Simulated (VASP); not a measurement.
# GdYCu4 in VASP: single point with PBEsol

Aim: the single point of GdYCu4 with PBEsol.

All numbers are computed with VASP 6.6.1; they aren't measurements. Logs are shortened: lines on timing, memory, paths and dates and some standing lists are left out, and cuts for length are marked.

## Step 1: The cell of the first run

The cell holds a disordered packing, 18 atoms: a = 6.817 Å, b = 6.817 Å, c = 6.817 Å, α = 90.00°, β = 90.00°, γ = 90.00°.

## Step 2: Single point, PBEsol, collinear spin, ferromagnetic start

INCAR reads:

```
SYSTEM = GdYCu4
  PREC = Accurate
  ENCUT = 520
  EDIFF = 1E-6
  ISMEAR = 0
  SIGMA = 0.05
  LREAL = Auto
  LASPH = .TRUE.
  NELM = 150
  ALGO = Normal
  ISIF = 2
  LWAVE = .FALSE.
  LCHARG = .FALSE.
  ISPIN = 2
  MAGMOM = 0 0 0 0 0 0 0 0 0 0 0 0 7.66 7.66 7.66 0 0 0
  LORBIT = 11
  LMAXMIX = 6
  GGA = PS
  NBANDS = 128
```

KPOINTS reads:

```
regular mesh
0
G
  1 1 1
  0 0 0
```

POSCAR reads:

```
GdYCu4
1.0
    6.8171962632      0.0000000000      0.0000000000
    0.0000000000      6.8171962632      0.0000000000
    0.0000000000      0.0000000000      6.8171962632
Cu Gd Y
12 3 3
Direct
    0.5156466139      0.3101461752      0.1493669497
    0.9317877372     -0.0917096250      0.4477722252
    1.0184519669      0.6561177471      0.1761120168
    0.8689637768      0.2790946994      0.2140346722
    0.5718695128      0.2307937781      0.8068885423
    0.1970185373      0.3639100668      0.2879392247
    0.6402414143      0.8801449960      0.6912700805
   -0.0211724114      0.7827559670      0.8180790313
    0.7553111957      0.5121921492      0.9592713397
    0.0851733373      0.3794096363      0.9413616106
    0.6542336539      0.1629300816      0.4668903655
    0.9009453272      0.1234620051      0.7889860866
    0.2057092504      1.0142649151      0.0959718717
    0.6995902986      0.9326423187      0.1025503179
    0.9096728645      0.4850348149      0.5704584823
    0.2560201139      0.1036867907      0.6013219972
    0.3809621335      0.6073074666      0.8527956473
    0.4466551331      0.6309439497      0.3858392575
```

Potentials or basis: VASP PAW PBE potentials, release 64 (Cu, Gd, Y_sv).

The run is started by

```
> cat potpaw_PBE.64/Cu/POTCAR potpaw_PBE.64/Gd/POTCAR potpaw_PBE.64/Y_sv/POTCAR > POTCAR
> mpirun -np 1 vasp_gam > vasp.out
```

OUTCAR:

```text
SYSTEM = GdYCu4
   PREC = Accurate
   ENCUT = 520
   EDIFF = 1E-6
   ISMEAR = 0
   LREAL = Auto
   LASPH = .TRUE.
   NELM = 150
   ISIF = 2
   ISPIN = 2
   LORBIT = 11
   GGA = PS

 ion  position               nearest neighbor table
   1  0.516  0.310  0.149-   6 2.40   5 2.43   4 2.46   9 2.50  11 2.57  18 2.76  14 2.88  13 2.94
                            17 3.01
   2  0.932  0.908  0.448-  11 2.57   3 2.60   7 2.60   8 2.68  12 2.76  16 2.78  14 2.84  15 3.01
                            13 3.12
   3  0.018  0.656  0.176-   6 2.46  10 2.52   9 2.52   2 2.60   8 2.60   4 2.78  13 2.81  14 2.92
                            15 3.02  18 3.26  17 3.33
   4  0.869  0.279  0.214-   6 2.36  11 2.40   1 2.46  10 2.47   9 2.48  14 2.74   3 2.78  15 2.82
                            13 3.03
   5  0.572  0.231  0.807-  12 2.36   1 2.43  11 2.43   9 2.51   7 2.56  16 2.71  17 2.89  14 2.99

   6  0.197  0.364  0.288-   4 2.36   1 2.40   3 2.46  10 2.48  18 2.58  13 2.72  16 2.81  15 2.87

   7  0.640  0.880  0.691-  11 2.46  12 2.52   8 2.55   5 2.56   2 2.60  17 2.79  14 2.86  18 2.99
                            16 3.09
   8  0.979  0.783  0.818-  12 2.39   7 2.55   9 2.58   3 2.60  15 2.68   2 2.68  14 2.90  13 2.91
                            17 3.00  16 3.25
   9  0.755  0.512  0.959-  10 2.43   4 2.48   1 2.50   5 2.51   3 2.52   8 2.58  17 2.73  15 2.86
                            14 3.05
  10  0.085  0.379  0.941-  12 2.39   9 2.43   4 2.47   6 2.48   3 2.52  17 2.62  13 2.83  15 2.89
                            16 3.20
  11  0.654  0.163  0.467-   4 2.40   5 2.43   7 2.46   1 2.57   2 2.57  12 2.78  15 2.89  16 2.89
                            14 2.95  18 3.53
  12  0.901  0.123  0.789-   5 2.36  10 2.39   8 2.39   7 2.52  16 2.74   2 2.76  11 2.78  14 2.85
                            15 2.88  13 3.04
  13  0.206  0.014  0.096-   6 2.72   3 2.81  10 2.83   8 2.91   1 2.94   4 3.03  12 3.04   2 3.12
                            14 3.41  16 3.44  17 3.45  14 3.50  16 3.52  18 3.66
  14  0.700  0.933  0.103-   4 2.74   2 2.84  12 2.85   7 2.86   1 2.88   8 2.90   3 2.92  11 2.95
                             5 2.99   9 3.05  18 3.31  13 3.41  13 3.50  17 3.54
  15  0.910  0.485  0.570-   8 2.68   4 2.82   9 2.86   6 2.87  12 2.88  10 2.89  11 2.89   2 3.01
                             3 3.02  16 3.52  18 3.54  17 3.84
  16  0.256  0.104  0.601-   5 2.71  12 2.74   2 2.78   6 2.81  11 2.89   7 3.09  10 3.20   8 3.25
                            13 3.44  13 3.52  15 3.52  18 3.77  17 3.89  17 3.93  18 4.09
  17  0.381  0.607  0.853-  10 2.62   9 2.73   7 2.79   5 2.89   8 3.00   1 3.01  18 3.22   3 3.33
                            13 3.45  14 3.54  18 3.66  15 3.84  16 3.89  16 3.93
  18  0.447  0.631  0.386-   6 2.58   1 2.76   7 2.99  17 3.22   3 3.26  14 3.31  11 3.53  15 3.54
                            17 3.66  13 3.66  16 3.77  16 4.09

  LATTYP: Found a simple cubic cell.
 ALAT       =     6.8171962632

  Lattice vectors:

 A1 = (   6.8171962632,   0.0000000000,   0.0000000000)
 A2 = (   0.0000000000,   6.8171962632,   0.0000000000)
 A3 = (   0.0000000000,   0.0000000000,   6.8171962632)

Analysis of symmetry for initial positions (statically):
=====================================================================
 Subroutine PRICEL returns:
 Original cell was already a primitive cell.

 Routine SETGRP: Setting up the symmetry group for a
 simple cubic supercell.

 Subroutine GETGRP returns: Found  1 space group operations
 (whereof  1 operations were pure point group operations)
 out of a pool of 48 trial point group operations.

The static configuration has the point symmetry C_1 .

Analysis of symmetry for dynamics (positions and initial velocities):
=====================================================================
 Subroutine PRICEL returns:
 Original cell was already a primitive cell.

 Routine SETGRP: Setting up the symmetry group for a
 simple cubic supercell.

 Subroutine GETGRP returns: Found  1 space group operations
 (whereof  1 operations were pure point group operations)
 out of a pool of 48 trial point group operations.

The dynamic configuration has the point symmetry C_1 .

Analysis of structural, dynamic, and magnetic symmetry:
=====================================================================
 Subroutine PRICEL returns:
 Original cell was already a primitive cell.

 Routine SETGRP: Setting up the symmetry group for a
 simple cubic supercell.

 Subroutine GETGRP returns: Found  1 space group operations
 (whereof  1 operations were pure point group operations)
 out of a pool of 48 trial point group operations.

The overall configuration has the point symmetry C_1 .

 Subroutine INISYM returns: Found  1 space group operations
 (whereof  1 operations are pure point group operations),
 and found     1 'primitive' translations

----------------------------------------------------------------------------------------

                                     Primitive cell

  volume of cell :     316.8235

  direct lattice vectors                    reciprocal lattice vectors
     6.817196263  0.000000000  0.000000000     0.146687870  0.000000000  0.000000000
     0.000000000  6.817196263  0.000000000     0.000000000  0.146687870  0.000000000
     0.000000000  0.000000000  6.817196263     0.000000000  0.000000000  0.146687870

  length of vectors
     6.817196263  6.817196263  6.817196263     0.146687870  0.146687870  0.146687870

  position of ions in fractional coordinates (direct lattice)
     0.515646614  0.310146175  0.149366950
     0.931787737  0.908290375  0.447772225
     0.018451967  0.656117747  0.176112017
     0.868963777  0.279094699  0.214034672
     0.571869513  0.230793778  0.806888542
     0.197018537  0.363910067  0.287939225
[... 10 lines left out ...]
     0.380962133  0.607307467  0.852795647
     0.446655133  0.630943950  0.385839258

  ion indices of the primitive-cell ions
   primitive index   ion index
                 1           1
                 2           2
                 3           3
                 4           4
                 5           5
                 6           6
[... 10 lines left out ...]
                17          17
                18          18

----------------------------------------------------------------------------------------

 KPOINTS: regular mesh

Automatic generation of k-mesh.
 Grid dimensions read from file:
 generate k-points for:    1    1    1

 Generating k-lattice:

  Cartesian coordinates                     Fractional coordinates (reciprocal lattice)
     0.146687870  0.000000000  0.000000000     1.000000000  0.000000000  0.000000000
     0.000000000  0.146687870  0.000000000     0.000000000  1.000000000  0.000000000
     0.000000000  0.000000000  0.146687870     0.000000000  0.000000000  1.000000000

  Length of vectors
     0.146687870  0.146687870  0.146687870

  Shift w.r.t. Gamma in fractional coordinates (k-lattice)
     0.000000000  0.000000000  0.000000000

 Subroutine IBZKPT returns following result:
 ===========================================

 Found      1 irreducible k-points:

 Following reciprocal coordinates:
            Coordinates               Weight
  0.000000  0.000000  0.000000      1.000000
   k-points           NKPTS =      1   k-points in BZ     NKDIM =      1   number of bands    NBANDS=    128
   number of dos      NEDOS =    301   number of ions     NIONS =     18
   total plane-waves  NPLWV = 157464
   dimension x,y,z NGX =    54 NGY =   54 NGZ =   54
   dimension x,y,z NGXF=   108 NGYF=  108 NGZF=  108
   ions per type =              12   3   3
   NGX,Y,Z   is equivalent  to a cutoff of  13.17, 13.17, 13.17 a.u.
   NGXF,Y,Z  is equivalent  to a cutoff of  26.34, 26.34, 26.34 a.u.
 SYSTEM =  GdYCu4
   PREC   = accura    normal or accurate (medium, high low for compatibility)
   ISTART =      0    job   : 0-new  1-cont  2-samecut
   ICHARG =      2    charge: 1-file 2-atom 10-const
   ISPIN  =      2    spin polarized calculation?
   LNONCOLLINEAR =      F non collinear calculations
   LSORBIT =      F    spin-orbit coupling
   LASPH  =      T    aspherical Exc in radial PAW
   ENCUT  =  520.0 eV  38.22 Ry    6.18 a.u.  12.68 12.68 12.68*2*pi/ulx,y,z
   NELM   =    150;   NELMIN=  2; NELMDL= -5     # of ELM steps
   EDIFF  = 0.1E-05   stopping-criterion for ELM
   LREAL  =      T    real-space projection
   EDIFFG = 0.1E-04   stopping-criterion for IOM
   NSW    =      0    number of steps for IOM
[... 5 lines left out ...]
   TEBEG  =    0.0;   TEEND  =   0.0 temperature during run
   PSTRESS=    0.0 pullay stress
   NELECT =     219.0000    total number of electrons
   NUPDOWN=      -1.0000    fix difference up-down
   EMIN   =  10.00;   EMAX   =-10.00  energy-range for DOS
   EFERMI =   0.00;   METHOD = LEGACY
   ISMEAR =     0;   SIGMA  =   0.05  broadening in eV -4-tet -1-fermi 0-gaus
   EFERMI_NEDOS =   21; number of points for ismear=-14 and -15
   IALGO  =     38    algorithm
   IMIX   =      4    mixing-type and parameters
     AMIX     =   0.40;   BMIX     =  1.00
     AMIX_MAG =   1.60;   BMIX_MAG =  1.00
  volume/ion in A,a.u.               =      17.60       118.78
  Fermi-wavevector in a.u.,A,eV,Ry     =   1.447495  2.735369 28.507495  2.095242
  Thomas-Fermi vector in A             =   2.565443
   LORBIT       =     11    0 simple, 1 ext, 2 COOP (PROOUT), +10 PAW based schemes
   GGA     = PS    functional components
   LHFCALC =     F    Hartree Fock is set to
   AEXX    =    0.0000 exact exchange contribution
   IVDW    =     0    specifies the selected vdW correction
   LEPSILON=     F    determine dielectric tensor
   LRPA    =     F    only Hartree local field effects (RPA)
 spin polarized calculation
 Gauss-broadening in eV      SIGMA  =   0.05
  energy-cutoff  :      520.00
  volume of cell :      316.82
 maximum number of plane-waves:      4205
 NGX is ok and might be reduce to    50
   NGX = 25   NGY = 25   NGZ = 25

 number of electron     219.0000024 magnetization      20.9999922

 Free energy of the ion-electron system (eV)
  ---------------------------------------------------
  ext. energy  EPLUGINS =         0.00000000
  ---------------------------------------------------
  free energy    TOTEN  =      -111.56871924 eV

  energy without entropy =     -111.56871923  energy(sigma->0) =     -111.56871923

 E-fermi :   5.1476     XC(G=0): -11.4782

 val. band max:        4.9482733104   @ k =   0.0000   0.0000   0.0000
 cond. band min:       5.3436720664   @ k =   0.0000   0.0000   0.0000
 fundamental gap:      0.3953987560
 Fermi energy:         5.1475890400

 spin component 1

 k-point     1 :       0.0000    0.0000    0.0000
  band No.  band energies     occupation
      1     -39.6775      1.00000
      2     -39.6679      1.00000
      3     -39.6151      1.00000
      4     -37.4282      1.00000
      5     -37.1437      1.00000
      6     -37.0091      1.00000
[... 113 lines left out ...]
    120       4.9467      1.00000
    121       5.3437      0.00000
 Fermi energy:         5.1475890400

 spin component 2

 k-point     1 :       0.0000    0.0000    0.0000
  band No.  band energies     occupation
      1     -37.4494      1.00000
      2     -37.1639      1.00000
      3     -37.0247      1.00000
      4     -36.5439      1.00000
      5     -36.5423      1.00000
      6     -36.4870      1.00000
[... 113 lines left out ...]
    120       6.0900      0.00000
    121       6.1015      0.00000
 [bands above 121 left out]

------------------------ aborting loop because EDIFF is reached ----------------------------------------

  FORCE on cell =-STRESS in cart. coord.  units (eV):
  Direction    XX          YY          ZZ          XY          YZ          ZX
  --------------------------------------------------------------------------------------
  -------------------------------------------------------------------------------------
  Total        4.0941795     -2.4125006     -0.3545634      2.9158540      0.7798330      0.4045373
  in kB       20.7042768    -12.2000220     -1.7930279     14.7454818      3.9436174      2.0457460
  external PRESSURE =       2.2370756 kB  Pullay stress =       0.0000000 kB

 VOLUME and BASIS-vectors are now :
 -----------------------------------------------------------------------------
  energy-cutoff  :      520.00
  volume of cell :      316.82
      direct lattice vectors                 reciprocal lattice vectors
     6.817196263  0.000000000  0.000000000     0.146687870  0.000000000  0.000000000
     0.000000000  6.817196263  0.000000000     0.000000000  0.146687870  0.000000000
     0.000000000  0.000000000  6.817196263     0.000000000  0.000000000  0.146687870

 POSITION                                       TOTAL-FORCE (eV/Angst)
 -----------------------------------------------------------------------------------
      3.51526      2.11433      1.01826        -0.012419      0.000345     -0.003717
      6.35218      6.19199      3.05255         0.001259      0.006539     -0.001125
      0.12579      4.47288      1.20059         0.009992      0.004377      0.009200
      5.92390      1.90264      1.45912         0.017119     -0.002265      0.012541
      3.89855      1.57337      5.50072        -0.007597      0.004273     -0.000715
      1.34311      2.48085      1.96294         0.002373     -0.000208      0.014707
[... 10 lines left out ...]
      2.59709      4.14013      5.81368         0.006522      0.021073     -0.016993
      3.04494      4.30127      2.63034         0.000503      0.019186      0.016837
 -----------------------------------------------------------------------------------
    total drift:                                0.000387      0.001204     -0.000556

  FREE ENERGIE OF THE ION-ELECTRON SYSTEM (eV)
  ---------------------------------------------------
  free  energy   TOTEN  =      -111.5687192360 eV

  energy  without entropy=     -111.5687192297  energy(sigma->0) =     -111.56871923

 total charge

# of ion       s       p       d       f       tot
--------------------------------------------------
    1        0.552   0.369   9.141   0.000  10.062
    2        0.505   0.297   9.136   0.000   9.939
    3        0.519   0.350   9.124   0.000   9.993
    4        0.524   0.380   9.159   0.000  10.063
    5        0.556   0.363   9.139   0.000  10.058
    6        0.626   0.409   9.117   0.000  10.152
[... 10 lines left out ...]
   17        2.269   6.364   1.024   0.032   9.689
   18        2.279   6.178   1.052   0.027   9.536
--------------------------------------------------
tot         19.416  39.983 114.588  21.058 195.044

 magnetization (x)

# of ion       s       p       d       f       tot
--------------------------------------------------
    1       -0.005  -0.002   0.004   0.000  -0.004
    2       -0.006  -0.004  -0.005   0.000  -0.014
    3       -0.004   0.002  -0.001   0.000  -0.003
    4       -0.006   0.000   0.007   0.000   0.001
    5       -0.006   0.004  -0.008   0.000  -0.010
    6       -0.007  -0.004  -0.005   0.000  -0.015
[... 10 lines left out ...]
   17       -0.003  -0.003  -0.031  -0.000  -0.038
   18       -0.003  -0.009  -0.039   0.000  -0.051
--------------------------------------------------
tot         -0.057  -0.235   0.148  20.431  20.288
```

Run time: 21 min. Hardware: 1 thread of Intel Xeon 8259CL, shared host; peak memory 0.59 GiB.

What came out:

* Free energy: -111.5687 eV
* Pressure: 0.2 GPa
* Largest force: 0.039 eV/Å
* Net moment: 21.00 μB per cell
* Site moments: Cu -0.00, -0.01, +0.00, -0.02, +0.01 (each value once); Gd +6.84, +6.83 (each value once); Y -0.05, -0.04 (each value once) μB
* Valence electrons inside the program's atomic spheres: Cu 10.06, 9.94, 9.99, 10.15, 10.00, 10.03, 10.01, 10.09, 10.02, 10.08 (each value once); Gd 15.22, 15.25, 15.21; Y 9.63, 9.69, 9.54

Forces on the atoms (eV/Å):
```
Cu  -0.012  0.000 -0.004
Cu   0.001  0.007 -0.001
Cu   0.010  0.004  0.009
Cu   0.017 -0.002  0.013
Cu  -0.008  0.004 -0.001
Cu   0.002  0.000  0.015
Cu  -0.017 -0.014 -0.012
Cu   0.018 -0.004  0.002
Cu  -0.012  0.012 -0.004
Cu   0.022 -0.011 -0.023
Cu  -0.023 -0.001  0.003
Cu   0.004  0.005  0.005
Gd   0.022 -0.014 -0.013
Gd  -0.032 -0.021  0.007
Gd   0.004  0.001 -0.007
Y   -0.005 -0.005  0.012
Y    0.007  0.021 -0.017
Y    0.001  0.019  0.017
```

Stress tensor (GPa, compression positive):
```
 2.07  1.47  0.20
 1.47 -1.22  0.39
 0.20  0.39 -0.18
```

Caveat: the k points lie up to 0.92 Å⁻¹ apart, too coarse for converged energies, forces and pressures; the PAW data sets were made with another functional, which shifts forces and pressure a little; spin-orbit coupling is left out, which moves the levels of the heavy elements; semilocal functionals describe open f shells poorly, which spoils levels, moments and volumes.
